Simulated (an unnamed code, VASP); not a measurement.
# Ga27P26 (V_P): VASP beside the unnamed code

Aim: how closely do two programs agree when they are given the same cell, functional and k mesh? Of the first pair: The structure shown is the start of the unnamed-code relaxation below; VASP solves that cell, so the two are compared at the walk's first step.

Calculated with the unnamed code; plane waves, with VASP 6.6.1 beside it; r2SCAN.

### 1. The starting structure

The cell holds 53 atoms: 27 Ga and 26 P. Its edges and angles: a = 11.565 Å, b = 11.565 Å, c = 11.565 Å, α = 60.0°, β = 60.0°, γ = 60.0°. It derives from GaP (GaP (F-43m)). Nearest the centre at fractional (0.583, 0.583, 0.250): Ga26 at 2.31 Å, Ga17 at 2.32 Å, Ga23 at 2.37 Å, Ga25 at 2.39 Å, P34 at 3.81 Å, P42 at 3.82 Å, P50 at 3.82 Å, P31 at 3.82 Å. The cell carries charge +1.

Coordinates:

```
Ga P
1.0
     0.00000    8.17744    8.17744
     8.17744    0.00000    8.17744
     8.17744    8.17744    0.00000
Ga P
27 26
Cartesian
  0.0300 0.0290 0.0270
  2.7670 10.8854 8.2004
  5.4980 13.6464 8.1804
  2.7520 8.2154 10.8834
  5.4400 10.8604 10.8804
  8.1710 13.6194 10.8544
  13.5874 8.1614 5.4300
  8.1290 2.7300 5.4620
  10.9340 13.6174 13.5914
  8.2164 10.8904 2.7540
  2.7170 5.4430 2.7740
  5.4260 8.1750 2.7680
  10.8684 10.8714 5.4690
  5.4970 5.4460 5.4300
  8.2260 8.1900 5.4480
  5.4670 2.7580 8.2120
  8.1410 5.4850 8.1820
  10.9080 8.1450 8.1400
  8.1734 5.4270 13.5854
  2.7690 8.1540 5.4610
  13.6374 10.9110 13.5804
  2.7610 5.4860 8.1690
  5.4080 8.1540 8.1880
  8.2040 10.9090 8.1350
  13.5804 13.6314 10.9130
  8.1350 8.1590 10.8840
  10.8660 10.9290 10.8830
  4.1020 4.1030 4.1350
  6.7740 6.7880 4.1020
  9.5080 9.5550 4.1240
  6.7920 4.1330 6.8140
  9.4970 6.7900 6.8090
  12.3150 9.5300 6.8130
  9.4930 4.1040 9.5330
  12.2490 6.8290 9.4960
  14.9930 9.5430 9.5900
  4.0790 6.7760 6.7840
  6.8210 9.5480 6.7660
  9.5290 12.2360 6.8530
  9.5810 9.5300 9.5130
  12.2170 12.2640 9.5490
  9.5330 6.8360 12.2220
  12.2570 9.4920 12.2770
  14.9480 12.2890 12.2610
  4.0670 9.5550 9.4980
  6.8100 12.2490 9.5870
  9.5070 15.0290 9.5390
  6.8530 9.5300 12.2360
  9.5250 12.2940 12.2280
  12.3160 14.9940 12.2650
  9.5300 9.5000 15.0200
  12.2900 12.3100 14.9950
  15.0010 14.9900 15.0410
```

### 2. The unnamed code: relaxation, r2SCAN

The unnamed code runs on its PAW soft_1 files.

The two programs are compared at the cell with which this relaxation starts, whose forces are those of its first step.

Input file input.yaml:

```yaml
crystal:
  lattice:
    - [0.0, 2.7258125, 2.7258125]
    - [2.7258125, 0.0, 2.7258125]
    - [2.7258125, 2.7258125, 0.0]
  atoms:
    - { symbol: Ga, position: [0.0, 0.0, 0.0] }
    - { symbol: P, position: [0.75, 0.75, 0.75] }
  supercell: [3, 3, 3]
  defects: [{ vacancy: 25 }]
total_charge: 1
basis:
  ecutwfc: 500
  xc_grid: 2
hamiltonian:
  xc: r2scan
  pseudopotentials: { kind: paw, paw: { folder: soft_1 } }
kpoints:
  mp_grid: { grid: [2, 2, 2], shift: [0.5, 0.5, 0.5] }
scf:
  occupations: { method: fixed }
  max_iter: 80
output:
  forces: true
  charged_corrections:
    epsilon: 10.68
    static_epsilon: 12.72
    defect_position: [0.583333, 0.583333, 0.25]
relax:
  f_tol: 0.02
  max_steps: 60
  random_displacement: { amplitude: 0.05, seed: 4468 }
checkpoint:
  write: "../qp1.relax.run"
  compress: false
  write_wavefunctions: true
  write_every: 100000
```

Started as:

```sh
dft run input.yaml --threads 32 --pin off --max-ram 84787MiB --backend cuda --events-out ev --progress --plain --runs-dir out --max-vram 78GiB
```

Numbers of over 12 decimals in the logs are rounded to 6 here.

What it wrote:

```text
Engine: dft, aarch64-unknown-linux-gnu
Pseudopotentials: kind: paw
Pseudopotential: Ga, paw, valence charge 13, recommended cutoff 500 eV (meta_gga), soft_1/Ga.paw
Pseudopotential: P, paw, valence charge 5, recommended cutoff 500 eV (meta_gga), soft_1/P.paw
Functional definition: r2SCAN
  parameter k0 = 0.174
  parameter k1 = 0.065
  parameter a1 = 4.9479
  exchange = r2scan_x(k0 = k0, k1 = k1, a1 = a1)
  correlation = r2scan_c
[...]
Crystal: 53 atoms, lattice volume = 1093.658 Å³
Basis set: ecut = 500 eV, 27725 PW (Γ), exchange–correlation on 180×180×180 points (8 copies of the dense FFT grid, shifted against one another)
Bands: 293, of which v1, the nominal top of the filled ones, is band 240 counted from 1 (239 counted from 0)
Symmetry: 1 space group operations
k-points: 4 of 8 (time reversal used)
Non-local potential: Ga, projectors of the file, l = 0: 2, l = 1: 2, l = 2: 3, l = 3: 1
Non-local potential: P, projectors of the file, l = 0: 2, l = 1: 2, l = 2: 1
PAW form: soft (Blöchl's): semilocal exchange-correlation on the pseudo side does not see the compensation charge
PAW frozen core: Ga, regenerated for the run's functional (the file was generated under x = pbe(κ = 0.804, μ = 0.219515), c = pbe(β = 0.066725))
PAW frozen core: P, regenerated for the run's functional (the file was generated under x = pbe(κ = 0.804, μ = 0.219515), c = pbe(β = 0.066725))
PAW one-centre angular grid: Ga, 590 points (default); XC on 160 Gauss nodes
PAW one-centre angular grid: P, 302 points (default); XC on 160 Gauss nodes
Initial density: superposition of atomic densities (chi_scale 0.1, normalization cell, long waves kept (reshape's long-wave potential 0.06 eV rms))
Initial wavefunctions: pseudopotential atomic-orbital guess
[...]
Functional: x = r2scan, c = r2scan; τ floored in thin density (d = 2e-4 eV/Å³)
SCF iter   1: F=—  HF=-122108.096262 eV  |Δ(HF+E_count)|=         —  Δρ=5.35e-2  dr2=1.97e1  dr2_τ=4.19e-1  Hψ=3530
preconditioner: auto → Resta (q_TF=auto, 2.378 Å⁻¹)  ε∞=3.8  [insulator: Δε(μ)=1.075 eV  Ē_g=14.751 eV  n_scr=258 (ndim 8)  ℏωp=24.6 eV  f_vac=0.000  ε∞_Penn≈3.8]
SCF iter   2: F=—  HF=-122106.769224 eV  |Δ(HF+E_count)|=    1.33e0  Δρ=2.86e-2  dr2=5.98e0  dr2_τ=2.94e-2  Hψ=1687
[...]
SCF iter   9: F=-122106.871180 eV  HF=-122106.871181 eV  |Δ(HF+E_count)|=   5.92e-6  Δρ=8.39e-6  dr2=8.51e-7  dr2_τ=9.32e-9  Hψ=4072
SCF 1 converged in 9 iterations: F = -122106.871180 eV  dr2 = 8.51e-7
  greatest PAW one-centre occupation: 0.993 electrons in one spin orbital (limit 2), on the Ga atom at site 43 (counted from 0), in its partial waves of l = 2
relax step   1: F+E_penalty+E_count = -122106.87118031 eV  Δ(F+E_penalty+E_count) = +0.000e0 eV  max|allowed force component| = 1.053e0 eV/Å  Δτ_max = 0.0000 Å  (9 SCF iters, dr2 threshold 1.00e-5 eV, accepted)
[...]
relax step   2: F+E_penalty+E_count = -122107.71283675 eV  Δ(F+E_penalty+E_count) = -8.417e-1 eV  max|allowed force component| = 3.340e-1 eV/Å  Δτ_max = 0.1048 Å  (6 SCF iters, dr2 threshold 6.92e-5 eV, accepted)
[...]
relax step   3: F+E_penalty+E_count = -122107.81117792 eV  Δ(F+E_penalty+E_count) = -9.834e-2 eV  max|allowed force component| = 3.132e-2 eV/Å  Δτ_max = 0.0462 Å  (6 SCF iters, dr2 threshold 6.97e-6 eV, accepted)
[...]
relax step   4: F+E_penalty+E_count = -122107.81338883 eV  Δ(F+E_penalty+E_count) = -2.211e-3 eV  max|allowed force component| = 4.301e-2 eV/Å  Δτ_max = 0.0404 Å  (7 SCF iters, accepted)
[...]
relax step   5: F+E_penalty+E_count = -122107.81518196 eV  Δ(F+E_penalty+E_count) = -1.793e-3 eV  max|allowed force component| = 3.922e-2 eV/Å  Δτ_max = 0.1647 Å  (9 SCF iters, accepted)
[...]
relax step   6: F+E_penalty+E_count = -122107.81751411 eV  Δ(F+E_penalty+E_count) = -2.332e-3 eV  max|allowed force component| = 1.850e-2 eV/Å  Δτ_max = 0.0543 Å  (7 SCF iters, dr2 threshold 1.28e-6 eV, accepted)
[...]
relax step   7: F+E_penalty+E_count = -122107.81751411 eV  Δ(F+E_penalty+E_count) = -8.891e-9 eV  max|allowed force component| = 1.854e-2 eV/Å  Δτ_max = 0.0000 Å  (2 SCF iters, accepted)
[...]
NSCF: frozen V_eff on 4 k-points
the band table was solved once a step of the walk had ended and its energy, with any forces and stress, was formed, with the checks that follow a solve (5675 applications of the Hamiltonian). They found nothing against the state; the energy, forces and stress were not computed again (output.eigenvalues in the input reference)
[...]
iter 1 solved again at ethr=1.23e-11 eV; its pass at ethr=3.10e-3 eV (dr2=5.93e-8 eV) is discarded
SCF iter   1: F=—  HF=-122107.817514 eV  |Δ(HF+E_count)|=         —  Δρ=2.32e-6  dr2=5.88e-8  dr2_τ=5.08e-10  Hψ=4355
[...]
SCF iter   2: F=-122107.817514 eV  HF=-122107.817514 eV  |Δ(HF+E_count)|=   4.31e-8  Δρ=1.57e-6  dr2=2.90e-8  dr2_τ=2.09e-10  Hψ=3105
SCF 8 converged in 2 iterations: F = -122107.817514 eV  dr2 = 2.90e-8
[...]
NSCF: frozen V_eff on 4 k-points
the band table was solved once a step of the walk had ended and its energy, with any forces and stress, was formed, with the checks that follow a solve (4209 applications of the Hamiltonian). They found nothing against the state; the energy, forces and stress were not computed again (output.eigenvalues in the input reference)
SCF converged after 2 iterations
Free energy (F): -122107.817514 eV
Harris-Foulkes:  -122107.817514 eV  (|F-HF|=2.94e-8)
Internal energy: -122107.817514 eV  (E = F + TS)
E sigma→0 (E₀):  -122107.817514 eV
Fermi energy:    6.490169 eV
--- Per-component energies (eV) ---
  E_band       = -1933.740215
  E_kinetic    = 4772.357428
  E_local      = -45604.351517  (includes V_loc(G=0)·N_el)
  E_nonlocal   = -1632.185503
  E_hartree    = 27609.604402
  E_xc         = -3311.448220
  E_vxc        = -3238.297683  (∫ρ·V_xc dr)
  E_paw        = -68900.109522  (= ΣΔE_a)
  E_vpaw       = -11606.116366  (= ΣTr[D̂ρ^β])
  E_aug_tail   = 0.000836  (compensation charges beyond the density's cutoff)
  E_vtau       = 155.643526  (kinetic-family band-sum trace: ∫τ·v_τ [+ j·A + Jᵃ·Aᵃ] dr)
  E_ewald      = -35021.690755
  E_core_change = -19.994662  (= ΣΔE_core)
  E_smearing   = -0.000000  (= −TS)
  E_closure    = 0.000000  (closes the sum)
  E_deformation_potential = 13.238458  (in the stress; not in F)
  Σ components = -122107.817514   (vs F -122107.817514, Δ=0.00e0)
--- Forces (eV/Å), atoms counted from 1 ---
  atom   1  Ga     0.00107104     0.00105666     0.00029645
  atom   2  P     -0.00239746    -0.00258959    -0.00057075
  atom   3  Ga     0.00146902    -0.00094997    -0.00197212
  atom   4  P     -0.00474367    -0.00259816     0.01291527
  atom   5  Ga    -0.00075260     0.00045208     0.00122571
  atom   6  P      0.00214452     0.00994939     0.00471590
  [... 47 more lines of this table ...]
  max |Σ_I F_I| component: 4.95e-4 eV/Å
--- Charged-cell corrections in eV (Makov–Payne, q = +1.000 e, ε = 12.720) ---
  F (periodic)     = -122107.817514  (uncorrected; the corrections below are reported, never added to it)
  E_corr1          = +0.158677  (monopole, q²α_M/2εL)
  F Makov-Payne    = -122107.658837  (F + E_corr1; no measured alignment; for a localised charge, not one spread in a band: unchecked)
  no potential alignment in this run, which stands beside a crystal: run the host's input off dft write-host-input, and read the two finished runs by dft place-levels (neither reads a slab, a wire or a sheet, whose cell leaves a vacuum)
--- Band table (eV) ---
  k-point 0: bands = ["-8.6073", "-8.6055", "-8.6032", "-8.6015", "-8.5952", "-8.5949", "-8.5940", "-8.5916", "-8.5820", "-8.4901", "-8.4881", "-8.4876", "-8.4861", "-8.4794", "-8.4778", "-8.4215", "-
  k-point 1: bands = ["-8.6063", "-8.6051", "-8.6028", "-8.6024", "-8.5960", "-8.5949", "-8.5944", "-8.5912", "-8.5818", "-8.4902", "-8.4883", "-8.4874", "-8.4860", "-8.4793", "-8.4778", "-8.4216", "-
  k-point 2: bands = ["-8.6073", "-8.6048", "-8.6029", "-8.6014", "-8.5957", "-8.5950", "-8.5945", "-8.5917", "-8.5817", "-8.4900", "-8.4881", "-8.4875", "-8.4863", "-8.4794", "-8.4777", "-8.4216", "-
  k-point 3: bands = ["-8.6060", "-8.6053", "-8.6031", "-8.6024", "-8.5958", "-8.5949", "-8.5946", "-8.5911", "-8.5818", "-8.4902", "-8.4883", "-8.4873", "-8.4860", "-8.4793", "-8.4778", "-8.4217", "-
--- Relaxed structure (7 steps of the walk, 7 accepted, 0 SCFs on fresh bases) ---
  F+E_penalty+E_count = -122107.81751411 eV   max|allowed force component| = 1.854e-2 eV/Å
  atoms:
    - { symbol: Ga, position: [0.000122484, -0.000181268, -0.000404289] }
    - { symbol: P, position: [0.250544, 0.250190, 0.250060] }
    - { symbol: Ga, position: [-0.00103097, -0.00128637, 0.334336] }
    - { symbol: P, position: [0.249719, 0.249482, 0.584023] }
    - { symbol: Ga, position: [0.000397918, 0.000100552, 0.667063] }
    - { symbol: P, position: [0.250395, 0.250179, 0.917079] }
  [... 47 more lines of this table ...]
```

Run time: 11 s. Hardware: 1 × NVIDIA GB200 (shared by up to 2 runs) with 32 threads of Arm Neoverse V2, shared host; peak memory 2.9 GiB.

Reading the cycles: dr2 is the Hartree energy of the density residual (eV), the measure of convergence; HF is the Harris–Foulkes estimate of the energy, which meets the free energy F at convergence.

### 3. VASP: single point, r2SCAN, start cell, pair 1

The same cell, functional and mesh now go to VASP, with its own data sets.

Lines of VASP's logs that name or quote its potential files are left out.

Input file INCAR:

```
SYSTEM = Ga27P26
PREC = Accurate
ENCUT = 440
EDIFF = 1E-06
NELM = 120
ISMEAR = 0
SIGMA = 0.01
LREAL = Auto
ALGO = Normal
METAGGA = R2SCAN
LASPH = .TRUE.
NELECT = 480
NBANDS = 278
LORBIT = 11
LWAVE = .FALSE.
LCHARG = .FALSE.
ISIF = 2
ISYM = 0
GGA_COMPAT = .FALSE.
EFERMI = MIDGAP
LMIXTAU = .TRUE.
```

Input file POSCAR:

```
Ga27P26
1.0
    0.0000000000      8.1774375000      8.1774375000
    8.1774375000      0.0000000000      8.1774375000
    8.1774375000      8.1774375000      0.0000000000
Ga P
27 26
Direct
    0.0015897401      0.0017120278      0.0019566032
    0.9977988215      0.0050137956      0.3333562623
    0.9984102599      0.0019566032      0.6703811555
    0.9995108492      0.3313996591      0.0051360833
    0.9966982322      0.3338454131      0.3313996591
    0.9968205199      0.3305436452      0.6686691277
    0.0002445754      0.6637776198      0.9977988215
    0.0038520625      0.6640833391      0.3299933506
    0.9951084921      0.6669570999      0.6701365801
    0.3318888099      0.0048915079      0.9998777123
    0.3362911670      0.0029349047      0.3293207683
    0.3373306124      0.0011617331      0.6623713113
    0.3345791392      0.3342122762      0.9948639167
    0.3288927613      0.3351294339      0.3370860370
    0.3309105083      0.3353128654      0.6706257309
    0.3364745986      0.6677519700      0.0007948700
    0.3378809071      0.6626770305      0.3328671115
    0.3287704736      0.6666513807      0.6672628192
    0.6627381744      0.9985936915      0.0009171577
    0.6631661813      0.0046469325      0.3339677008
    0.6636553321      0.9970650953      0.6706257309
    0.6661010861      0.3328671115      0.0047692202
    0.6685468400      0.3327448238      0.3285870421
    0.6627993182      0.3320110976      0.6712371693
    0.6703811555      0.6641444829      0.9965759445
    0.6669570999      0.6640221952      0.3307882206
    0.6692805662      0.6615764413      0.6672016753
    0.2528909576      0.2527686699      0.2488554636
    0.2516680806      0.2499560529      0.5784208073
    0.2550309923      0.2492834705      0.9134279534
    0.2540526907      0.5792156773      0.2513623614
    0.2508120667      0.5818448628      0.5795213965
    0.2462874219      0.5868586584      0.9191143314
    0.2533801084      0.9123885080      0.2484886005
    0.2492223267      0.9120216449      0.5858803568
    0.2531355330      0.9196034821      0.9138559604
    0.5797048281      0.2498949090      0.2489166074
    0.5804385543      0.2469600043      0.5871643776
    0.5845351921      0.2535023961      0.9117770695
    0.5785430949      0.5847797675      0.5868586584
    0.5867363707      0.5809888489      0.9129999465
    0.5823951574      0.9122050765      0.2535635399
    0.5816002874      0.9197257698      0.5791545334
    0.5871032337      0.9122662203      0.9156902758
    0.9163017143      0.2451868327      0.2521572314
    0.9187474683      0.2536246838      0.5791545334
    0.9208875030      0.2456148396      0.9169742967
    0.9118382134      0.5844740483      0.2535635399
    0.9169742967      0.5783596634      0.5864306514
    0.9136725288      0.5861860760      0.9199092014
    0.9165462897      0.9202149206      0.2451868327
    0.9180748859      0.9156291320      0.5872866653
    0.9189920437      0.9203372083      0.9141005358
```

Input file KPOINTS:

```
Points of the shifted mesh
8
Reciprocal
 0.2500000000  0.2500000000  0.2500000000 1
 0.2500000000  0.2500000000  0.7500000000 1
 0.2500000000  0.7500000000  0.2500000000 1
 0.2500000000  0.7500000000  0.7500000000 1
 0.7500000000  0.2500000000  0.2500000000 1
 0.7500000000  0.2500000000  0.7500000000 1
 0.7500000000  0.7500000000  0.2500000000 1
 0.7500000000  0.7500000000  0.7500000000 1
```

PAW data sets: Ga_d and P (PBE family, release 64).

Started as:

```sh
export OMP_NUM_THREADS=3
mpirun -np 1 vasp_std
```

What it wrote:

```text
[banner, memory and clock lines left out]
running    1 mpi-ranks, on    1 nodes
[...]
Offloading initialized ...    1 GPUs detected
[...]
|                                                                             |
|               ----> ADVICE to this user running VASP <----                  |
|                                                                             |
|     You enforced a specific xc type in the INCAR file but a different       |
|     [... a line on the potential file left out ...]
|     I HOPE YOU KNOW WHAT YOU ARE DOING!                                     |
|                                                                             |

 LDA part: xc-table for (None), standard interpolation
 POSCAR, INCAR and KPOINTS ok, starting setup
[...]
entering main loop
       N       E                     dE             d eps       ncg     rms          rms(c)
DAV:   1     0.590719073701E+04    0.59072E+04   -0.17646E+05  4512   0.240E+03
DAV:   2     0.899403308684E+03   -0.50078E+04   -0.48707E+04  4520   0.697E+02
DAV:   3    -0.460952882525E+03   -0.13604E+04   -0.12681E+04  5384   0.238E+02
DAV:   4    -0.620203286942E+03   -0.15925E+03   -0.15590E+03  5368   0.778E+01
DAV:   5    -0.631279718642E+03   -0.11076E+02   -0.11018E+02  6656   0.216E+01BRMIX: very serious problems
 the old and the new charge density differ
 old charge density:   481.00000 new  480.00000
    0.256E+01
DAV:   6    -0.570788513330E+03    0.60491E+02   -0.20539E+01  5944   0.238E+01    0.160E+01
DAV:   7    -0.570897761985E+03   -0.10925E+00   -0.13443E+01  5040   0.871E+00    0.594E+00
DAV:   8    -0.570970601906E+03   -0.72840E-01   -0.12480E+00  5456   0.727E+00    0.297E+00
DAV:   9    -0.570923774719E+03    0.46827E-01   -0.36962E-01  5416   0.456E+00    0.769E-01
[...]
DAV:  23    -0.570931508393E+03   -0.11158E-05   -0.85063E-06  4416   0.829E-03    0.215E-02
DAV:  24    -0.570931507205E+03    0.11882E-05   -0.33080E-07  2512   0.746E-03    0.204E-02
DAV:  25    -0.570931507554E+03   -0.34912E-06   -0.14483E-07  2512   0.271E-03
   1 F= -.57093151E+03 E0= -.57093151E+03  d E =0.000000E+00
```

Parts of OUTCAR (step 3):

```text
  Total      -12.9847157    -12.6656266    -12.9532173      0.3824757     -3.3276022     -0.8595167
  in kB      -19.0222257    -18.5547697    -18.9760815      0.5603156     -4.8748392     -1.2591667
  external PRESSURE =     -18.8510256 kB  Pullay stress =       0.0000000 kB

 POSITION                                       TOTAL-FORCE (eV/Angst)
 -----------------------------------------------------------------------------------
      0.03000      0.02900      0.02700        -0.720163     -0.115437     -0.029001
      2.76700     10.88544      8.20044        -0.783327      0.735551     -1.013814
      5.49800     13.64644      8.18044        -0.251978     -0.135473      0.370337
      2.75200      8.21544     10.88344        -0.510764     -0.298961      0.337131
      5.44000     10.86044     10.88044         0.009790      0.480632      0.421580
      8.17100     13.61944     10.85444        -0.181953      0.358806      0.413692
     13.58744      8.16144      5.43000         1.051424      0.184670      0.525853
      8.12900      2.73000      5.46200         0.923532      0.041373      0.041256
     10.93400     13.61744     13.59144        -0.342648     -0.276741      0.242965
      8.21644     10.89044      2.75400        -0.661876      0.288710     -0.230187
      2.71700      5.44300      2.77400         0.313789      0.076238     -0.693232
      5.42600      8.17500      2.76800         0.069683     -0.318468     -0.588075
     10.86844     10.87144      5.46900         0.519468      0.306694      0.271842
      5.49700      5.44600      5.43000        -0.493335      0.014296      0.100507
[...]
-----------------------------------------------------------------------------------
    total drift:                                0.035985      0.050168     -0.026284

  FREE ENERGIE OF THE ION-ELECTRON SYSTEM (eV)
  ---------------------------------------------------
  free  energy   TOTEN  =      -570.9315075541 eV

  energy  without entropy=     -570.9315075541  energy(sigma->0) =     -570.93150755

[... 2 further parts left out ...]
```

The run ends at a pressure of -1.89 GPa, with forces up to 1.5 eV/Å.

### 4. Differences

Known differences besides the potentials themselves: VASP keeps PBE cores, the unnamed code makes them for the functional; fixed occupations in the unnamed code, narrow Gaussian smearing in VASP; the cutoff is 500 eV in the unnamed code and 440 eV in VASP (PREC = Accurate, projectors in real space). Total energies have different zeros and are not compared.

Forces on 9 of the 53 atoms, those with the largest forces and the largest differences (eV/Å; atoms numbered as in POSCAR):

```
atom         unnamed x, y, z            VASP x, y, z
 Ga2   -0.767, 0.729, -1.017   -0.783, 0.736, -1.014
 Ga7     1.053, 0.178, 0.535     1.051, 0.185, 0.526
 Ga9   -0.340, -0.259, 0.243   -0.343, -0.277, 0.243
Ga15  -0.839, -0.473, -0.066  -0.843, -0.475, -0.053
Ga16   0.017, -0.375, -0.037   0.008, -0.375, -0.021
 P29    0.885, 0.472, -0.351    0.891, 0.470, -0.347
 P39    0.410, 0.746, -0.670    0.412, 0.745, -0.673
 P45    0.605, -0.475, 0.760    0.601, -0.470, 0.764
 P48   -0.942, -0.263, 0.127   -0.941, -0.258, 0.133
```

The forces differ by 6.0 meV/Å r.m.s., which is 1.3 % of the r.m.s. force of 0.453 eV/Å (both taken over all components). VASP's last cycles still show a density residual of 2e-03, so its state may not be settled. The cell carries a charge of +1 e against a uniform background, so its pressure also hangs on how the neutralising background is counted, and in a defect's cell a gap may be the spacing between its levels.

[end of part 1 of 2]

[Lines on the potential files, build, host, timing and source positions are cut from VASP's logs without a mark.]

[Logs are printed without paths, hosts, clocks, repeated set-up lines and the standing remarks that a program may print on its own settings, such as how far it seeks lower states.]

[Hosts, paths, dates, database ids (printed as entryN), source tags and the programs' standing remarks are cut or masked in the printed files.]

[VASP runs that did not converge can be left out without a line of their own.]
